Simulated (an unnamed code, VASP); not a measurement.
## TePb: VASP beside the unnamed code

Wanted: the spread between two codes on one cell, functional and k mesh. The structure shown is the end of the unnamed-code relaxation below.

Program: the unnamed code. Level of theory: plane waves, with VASP 6.6.1 beside it; HSE06. Results are calculated unless marked as measured.

## Step 1: The structure

It takes space group Fm-3m (No. 225, cubic). The conventional cell has a = 6.518 Å, b = 6.518 Å, c = 6.518 Å, α = 90.00°, β = 90.00°, γ = 90.00°. Nearest to Te lie 6 Pb at 3.26 Å. Nearest to Pb lie 6 Te at 3.26 Å. Farther neighbours and most contacts between anions are not listed.

## Step 2: unnamed code: relaxation, HSE06

The unnamed code runs on its default PAW (the set named soft_2) files.

This run makes the geometry at which the two programs are then compared.

Contents of input.yaml:

```yaml
crystal:
  lattice:
    - [0.0, 3.2860508094, 3.2860508094]
    - [3.2860508094, 0.0, 3.2860508094]
    - [3.2860508094, 3.2860508094, 0.0]
  atoms:
    - { symbol: Te, position: [0.5, 0.5, 0.5] }
    - { symbol: Pb, position: [0.0, 0.0, 0.0] }
kpoints:
  mp_grid: { grid: [6, 6, 6] }
hamiltonian:
  xc: hse06
scf:
  occupations: { method: fixed }
output:
  forces: true
  stress: true
  eigenvalues: true
relax:
  adjacent_minimum: "off"
  f_tol: 0.001
  max_steps: 60
  cell: { stress_tol: 0.01 }
```

On the command line:

```console
> dft run input.yaml --threads 4 --pin off --max-ram 14336MiB --backend cpu --events-out ev --progress --plain --runs-dir out
```

Numbers of over 12 decimals in the logs are rounded to 6 here.

What it wrote:

```text
Engine: dft, aarch64-unknown-linux-gnu
Pseudopotentials: kind: paw
Pseudopotential: Te, paw, valence charge 16, recommended cutoff 420 eV (normal), Te.paw
Pseudopotential: Pb, paw, valence charge 14, recommended cutoff 420 eV (normal), Pb.paw
Functional definition: HSE06
  parameter a = 0.25
  parameter omega = 0.11/bohr
  exchange = pbe_x - a*pbe_x_sr(omega) + a*exact_x_sr(omega)
  correlation = pbe_c
davidson cushion auto → on  (no smearing: the cushion is to keep the highest requested band from converging to the state above it; pin scf.eigensolver.cushion to override)
Crystal: 2 atoms, lattice volume = 70.966 Å³
Basis set: ecut = 420 eV, 1411 PW (Γ), exchange–correlation on 64×64×64 points (8 copies of the dense FFT grid, shifted against one another)
Bands: 19, of which v1, the nominal top of the filled ones, is band 15 counted from 1 (14 counted from 0)
Symmetry: 48 space group operations
Space group: Fm-3m (ITA 225), of the structure as read, at distance tolerance 4.1e-5 Å
k-points: 16 of 216
Non-local potential: Te, projectors of the file, l = 0: 2, l = 1: 2, l = 2: 2, l = 3: 2
Non-local potential: Pb, projectors of the file, l = 0: 2, l = 1: 2, l = 2: 2, l = 3: 2
PAW form: soft (Blöchl's): semilocal exchange-correlation on the pseudo side does not see the compensation charge
PAW frozen core: Te, regenerated for the run's functional, and the local potential with it (the file was generated under x = pbe(κ = 0.804, μ = 0.219515), c = pbe(β = 0.066725))
PAW frozen core: Pb, regenerated for the run's functional, and the local potential with it (the file was generated under x = pbe(κ = 0.804, μ = 0.219515), c = pbe(β = 0.066725))
PAW one-centre angular grid: Te, 590 points (default); XC on 64 Gauss nodes
PAW one-centre angular grid: Pb, 590 points (default); XC on 64 Gauss nodes
Initial density: superposition of atomic densities (neutral atoms: chi_scale 0, normalization atom), corrected by the library's trained network
Initial wavefunctions: pseudopotential atomic-orbital guess
Functional: x = pbe(κ = 0.804, μ = 0.219515), c = pbe(β = 0.066725), warm-up for x = pbe(κ = 0.804, μ = 0.219515) + 0.25 (exact − pbe) at short range (hse, ω = 0.207870 Å⁻¹), c = pbe(β = 0.066725); HSE06 as pw.x's `hse` composes it (authors' and Libxc's form: `xc: wpbeh`)
SCF iter   1: F=—  HF=-18887.187692 eV  |F-HF|=—  |Δ(HF+E_count)|=         —  Δρ=6.25e-4  dr2=3.98e-4  ethr=1.77e-3  ⟨swp⟩=10.2  Hψ=1337  notcnv=0
preconditioner: auto → none  [insulator: Δε(μ)=0.827 eV  Ē_g=14.604 eV  n_scr=14 (ndim 8)  ℏωp=19.7 eV  f_vac=0.019]
SCF iter   2: F=-18887.188419 eV  HF=-18887.188400 eV  |F-HF|=1.91e-5  |Δ(HF+E_count)|=   7.08e-4  Δρ=2.40e-4  dr2=5.18e-5  ethr=1.33e-6  ⟨swp⟩=6.2  Hψ=1271  notcnv=0  defer=10
SCF 1 stopped early in 2 iterations: F = -18887.188419 eV  dr2 = 5.18e-5
  greatest PAW one-centre occupation: 0.998 electrons in one spin orbital (limit 2), on the Te atom at site 0 (counted from 0), in its partial waves of l = 2
Initial density: handed on by an earlier stage of this run
Initial wavefunctions: those handed on with the density
Functional: x = pbe(κ = 0.804, μ = 0.219515) + 0.25 (exact − pbe) at short range (hse, ω = 0.207870 Å⁻¹), c = pbe(β = 0.066725); HSE06 as pw.x's `hse` composes it (authors' and Libxc's form: `xc: wpbeh`)
Exchange kernel: α = 0.2500, screened, ω = 0.2079 Å⁻¹, Wigner–Seitz truncation, v(0) = 1046.9082 eV·Å³, q-mesh 6×6×6, nearest image of the exchange supercell L = 27.88 Å, pair-density grid 18×18×18, without the augmentation charges, whose exchange is taken in its separable form by FFT convolution over the k-point mesh (sized by the pseudopotential files, 27×27×27 at the most), smooth part of the exact exchange by density-matrix convolution
Frozen-core exchange: fock
SCF iter   1: F=—  HF=-18895.298660 eV  |F-HF|=—  |Δ(HF+E_count)|=         —  Δρ=5.10e-3  dr2=1.81e-2  ethr=1.73e-6  ⟨swp⟩=7.2  Hψ=1594  notcnv=0
preconditioner: auto → none  [insulator: Δε(μ)=1.228 eV  Ē_g=16.324 eV  n_scr=14 (ndim 8)  ℏωp=19.7 eV  f_vac=0.019]
SCF iter   2: F=—  HF=-18895.292959 eV  |F-HF|=—  |Δ(HF+E_count)|=   5.70e-3  Δρ=1.74e-3  dr2=2.11e-3  ethr=1.73e-6  ⟨swp⟩=4.3  Hψ=1119  notcnv=0
SCF iter   3: F=—  HF=-18895.298101 eV  |F-HF|=—  |Δ(HF+E_count)|=   5.14e-3  Δρ=1.01e-3  dr2=8.41e-4  ethr=1.73e-6  ⟨swp⟩=4.0  Hψ=1084  notcnv=0
iter 4 solved again at ethr=5.36e-8 eV; its pass at ethr=1.73e-6 eV (dr2=1.61e-5 eV) is discarded
SCF iter   4: F=—  HF=-18895.297857 eV  |F-HF|=—  |Δ(HF+E_count)|=   2.44e-4  Δρ=2.02e-4  dr2=3.27e-5  ethr=5.36e-8  ⟨swp⟩=3.4  Hψ=1535  notcnv=0
SCF iter   5: F=—  HF=-18895.297941 eV  |F-HF|=—  |Δ(HF+E_count)|=   8.36e-5  Δρ=9.71e-5  dr2=1.66e-5  ethr=5.36e-8  ⟨swp⟩=4.1  Hψ=848  notcnv=0
[...]
Frozen-core exchange: fock
SCF iter   1: F=—  HF=-18895.303583 eV  |F-HF|=—  |Δ(HF+E_count)|=         —  Δρ=6.23e-8  dr2=3.24e-12  ethr=2.43e-12  ⟨swp⟩=2.0  Hψ=672  notcnv=0
SCF iter   2: F=-18895.303583 eV  HF=-18895.303583 eV  |F-HF|=0.00e0  |Δ(HF+E_count)|=  3.64e-12  Δρ=6.60e-9  dr2=4.25e-14  ethr=1.00e-12  ⟨swp⟩=2.0  Hψ=672  notcnv=0
SCF 14 converged in 2 iterations: F = -18895.303583 eV  dr2 = 4.25e-14
[...]
SCF 15 stopped early in 5 iterations: F = -18895.303339 eV  dr2 = 2.74e-10
hybrid outer 1: dexx = +2.222e-6 eV, tail = 1.39e-8 eV
Exchange kernel: α = 0.2500, screened, ω = 0.2079 Å⁻¹, Wigner–Seitz truncation, v(0) = 1046.9041 eV·Å³, q-mesh 6×6×6, nearest image of the exchange supercell L = 27.65 Å, pair-density grid 18×18×18, without the augmentation charges, whose exchange is taken in its separable form by FFT convolution over the k-point mesh (sized by the pseudopotential files, 27×27×27 at the most), smooth part of the exact exchange by density-matrix convolution
Frozen-core exchange: fock
SCF iter   1: F=—  HF=-18895.303339 eV  |F-HF|=—  |Δ(HF+E_count)|=         —  Δρ=9.31e-7  dr2=2.30e-10  ethr=2.31e-10  ⟨swp⟩=10.0  Hψ=1123  notcnv=0
preconditioner: auto → none  [insulator: Δε(μ)=1.179 eV  Ē_g=16.395 eV  n_scr=14 (ndim 8)  ℏωp=20.0 eV  f_vac=0.015]
SCF iter   2: F=—  HF=-18895.303339 eV  |F-HF|=—  |Δ(HF+E_count)|=  1.27e-10  Δρ=2.76e-7  dr2=2.25e-11  ethr=1.00e-12  ⟨swp⟩=3.6  Hψ=880  notcnv=0
SCF iter   3: F=—  HF=-18895.303339 eV  |F-HF|=—  |Δ(HF+E_count)|=  3.64e-12  Δρ=5.29e-8  dr2=8.85e-12  ethr=1.00e-12  ⟨swp⟩=2.0  Hψ=672  notcnv=0
SCF iter   4: F=—  HF=-18895.303339 eV  |F-HF|=—  |Δ(HF+E_count)|=  1.02e-10  Δρ=7.36e-8  dr2=1.87e-12  ethr=1.00e-12  ⟨swp⟩=9.1  Hψ=1011  notcnv=0
SCF iter   5: F=-18895.303339 eV  HF=-18895.303339 eV  |F-HF|=7.28e-12  |Δ(HF+E_count)|=    0.00e0  Δρ=7.95e-9  dr2=1.24e-13  ethr=1.00e-12  ⟨swp⟩=2.0  Hψ=672  notcnv=0
SCF 16 converged in 5 iterations: F = -18895.303339 eV  dr2 = 1.24e-13
  Residual-converged pass: ⟨swp⟩=4.4  Hψ=941  notcnv=0  max |occ|·‖R‖ = 9.7e-9 eV (tolerance 1.0e-8 eV)  dr2=1.30e-13  dr2_onsite=1.10e-14  max |Δocc| = 0.0e0
hybrid outer 2: dexx = +1.261e-10 eV, tail = 3.53e-11 eV, Δε = 5.75e-5 eV (about 3.74e-6 eV left of the loop's levels)
Exchange kernel: α = 0.2500, screened, ω = 0.2079 Å⁻¹, Wigner–Seitz truncation, v(0) = 1046.9041 eV·Å³, q-mesh 6×6×6, nearest image of the exchange supercell L = 27.65 Å, pair-density grid 18×18×18, without the augmentation charges, whose exchange is taken in its separable form by FFT convolution over the k-point mesh (sized by the pseudopotential files, 27×27×27 at the most), smooth part of the exact exchange by density-matrix convolution
Frozen-core exchange: fock
SCF iter   1: F=—  HF=-18895.303339 eV  |F-HF|=—  |Δ(HF+E_count)|=         —  Δρ=2.11e-8  dr2=2.83e-13  ethr=1.00e-12  ⟨swp⟩=8.9  Hψ=981  notcnv=0
SCF iter   2: F=-18895.303339 eV  HF=-18895.303339 eV  |F-HF|=3.64e-12  |Δ(HF+E_count)|=  3.64e-12  Δρ=5.06e-9  dr2=1.11e-14  ethr=1.00e-12  ⟨swp⟩=2.0  Hψ=672  notcnv=0
SCF 17 converged in 2 iterations: F = -18895.303339 eV  dr2 = 1.11e-14
  Residual-converged pass: ⟨swp⟩=4.0  Hψ=805  notcnv=0  max |occ|·‖R‖ = 9.7e-9 eV (tolerance 1.0e-8 eV)  dr2=1.64e-14  dr2_onsite=3.34e-15  max |Δocc| = 0.0e0
hybrid outer 3: dexx = +2.842e-14 eV, tail = 2.91e-14 eV, Δε = 1.80e-6 eV (about 8.29e-8 eV left of the loop's levels), ΔF = 4.08e-30 eV/Å (tail inf)
relax step   5: F+E_penalty+E_count = -18895.30333884 eV  Δ(F+E_penalty+E_count) = +2.445e-4 eV  max|allowed force component| = 1.808e-30 eV/Å  Δτ_max = 0.0000 Å  P = -0.001 GPa  Ω = 69.227 Å³  stress off target by 5.45e-4 GPa  SCF on the basis re-selected at this cell (its energy is not comparable with the rows above)  (12 SCF iters)
basis re-selected at this cell: Δ(F+E_penalty+E_count) = +2.445e-4 eV, ΔP = -0.001 GPa vs the last step (what re-selecting the basis moved, of the pressure what is left beyond the Pulay correction that the steps carried, after the strain that the cell walked since its last selection, with what the two solves' SCF thresholds leave and, on support functions, any second-order correction that the steps lacked; it is no m [...]
hybrid SCF converged: 3 outer / 12 inner (+0 warm-up), last move |dexx| = 2.84e-14 eV, tail = 2.91e-14 eV
Stability not checked: this state was not tested for a lower state beside it, because the functional holds exact exchange (a hybrid, or Hartree-Fock), whose exchange loop this test does not read (fock_operator; see scf.lower_state_search)
Free energy (F): -18895.303339 eV
Frozen-core exchange: fock
Harris-Foulkes:  -18895.303339 eV  (|F-HF|=3.64e-12)
Internal energy: -18895.303339 eV  (E = F + TS)
E sigma→0 (E₀):  -18895.303339 eV
Fermi energy:    8.028647 eV
--- Per-component energies (eV) ---
  E_band       = -382.397847
  E_kinetic    = 466.655286
  E_local      = -2422.621622  (includes V_loc(G=0)·N_el)
  E_nonlocal   = 38.408222
  E_hartree    = 1271.750442
  E_xc         = -275.980098
  E_vxc        = -189.662306  (∫ρ·V_xc dr)
  E_exx        = -76.444655  (= α·E_x^exact, valence–valence)
  E_paw        = -15068.790375  (= ΣΔE_a)
  E_vpaw       = -665.788879  (= ΣTr[D̂ρ^β])
  E_aug_tail   = -0.000122  (compensation charges beyond the density's cutoff)
  E_ewald      = -2828.430620
  E_core_change = 0.150202  (= ΣΔE_core)
  E_smearing   = -0.000000  (= −TS)
  E_closure    = -0.000000  (closes the sum)
  Σ components = -18895.303339   (vs F -18895.303339, Δ=0.00e0)
--- Forces (eV/Å), atoms counted from 1 ---
  atom   1  Te     0.00000000    -0.00000000     0.00000000
  atom   2  Pb     0.00000000    -0.00000000    -0.00000000
  max |Σ_I F_I| component: 5.06e-30 eV/Å
--- Stress (GPa, compression-positive) ---
       -0.000545      -0.000000      -0.000000
       -0.000000      -0.000545      -0.000000
       -0.000000      -0.000000      -0.000545
  P = ⅓ Tr σ = -0.0005 GPa (-0.005 kbar)
--- Band table (eV; the first three rows and the last of 16) ---
  k-point 0: bands = [... 11 lower, 2.0719, 6.5516, 6.5516, 6.5516, 12.7411, 12.7411, 12.7411, 14.4681]
  k-point 1: bands = [... 11 lower, 1.2523, 6.6276, 6.6276, 7.0051, 11.4644, 11.7163, 11.7163, 14.3272]
  k-point 2: bands = [... 11 lower, -0.2890, 6.8454, 6.8454, 7.6607, 9.9311, 10.3348, 10.3348, 15.3052]
  k-point 15: bands = [... 11 lower, -0.3593, 3.5391, 4.4252, 6.6870, 11.3199, 12.9318, 14.7027, 14.7646]
--- Relaxed structure (4 steps of the walk, 4 accepted, 1 SCFs on fresh bases) ---
  F+E_penalty+E_count = -18895.30333884 eV   max|allowed force component| = 1.808e-30 eV/Å   (the final SCF, on the basis selected at the relaxed cell)
  cell:  # Å, volume = 69.2265 Å³
    - [0, 3.258974, 3.258974]
    - [3.258974, 0, 3.258974]
    - [3.258974, 3.258974, 0]
  atoms:
    - { symbol: Te, position: [0.5, 0.5, 0.5] }
    - { symbol: Pb, position: [0, 0, 0] }
```

Wall time 80 s (4 threads of Arm Neoverse V2, shared host); peak memory 2.2 GiB.

In the SCF lines HF is the Harris–Foulkes energy and dr2 the Hartree energy of the density residual, in eV; the loop may stop once dr2 is under the threshold and the program's other checks hold. Hψ counts applications of the Hamiltonian.

(Part 1 of 2 ends here.)

[Lines on the potential files, build, host, timing and source positions are cut from VASP's logs without a mark.]

[Logs are printed without paths, hosts, clocks, repeated set-up lines and the standing remarks that a program may print on its own settings, such as how far it seeks lower states.]

[Hosts, paths, dates, database ids (printed as entryN), source tags and the programs' standing remarks are cut or masked in the printed files.]

[VASP runs that did not converge can be left out without a line of their own.]
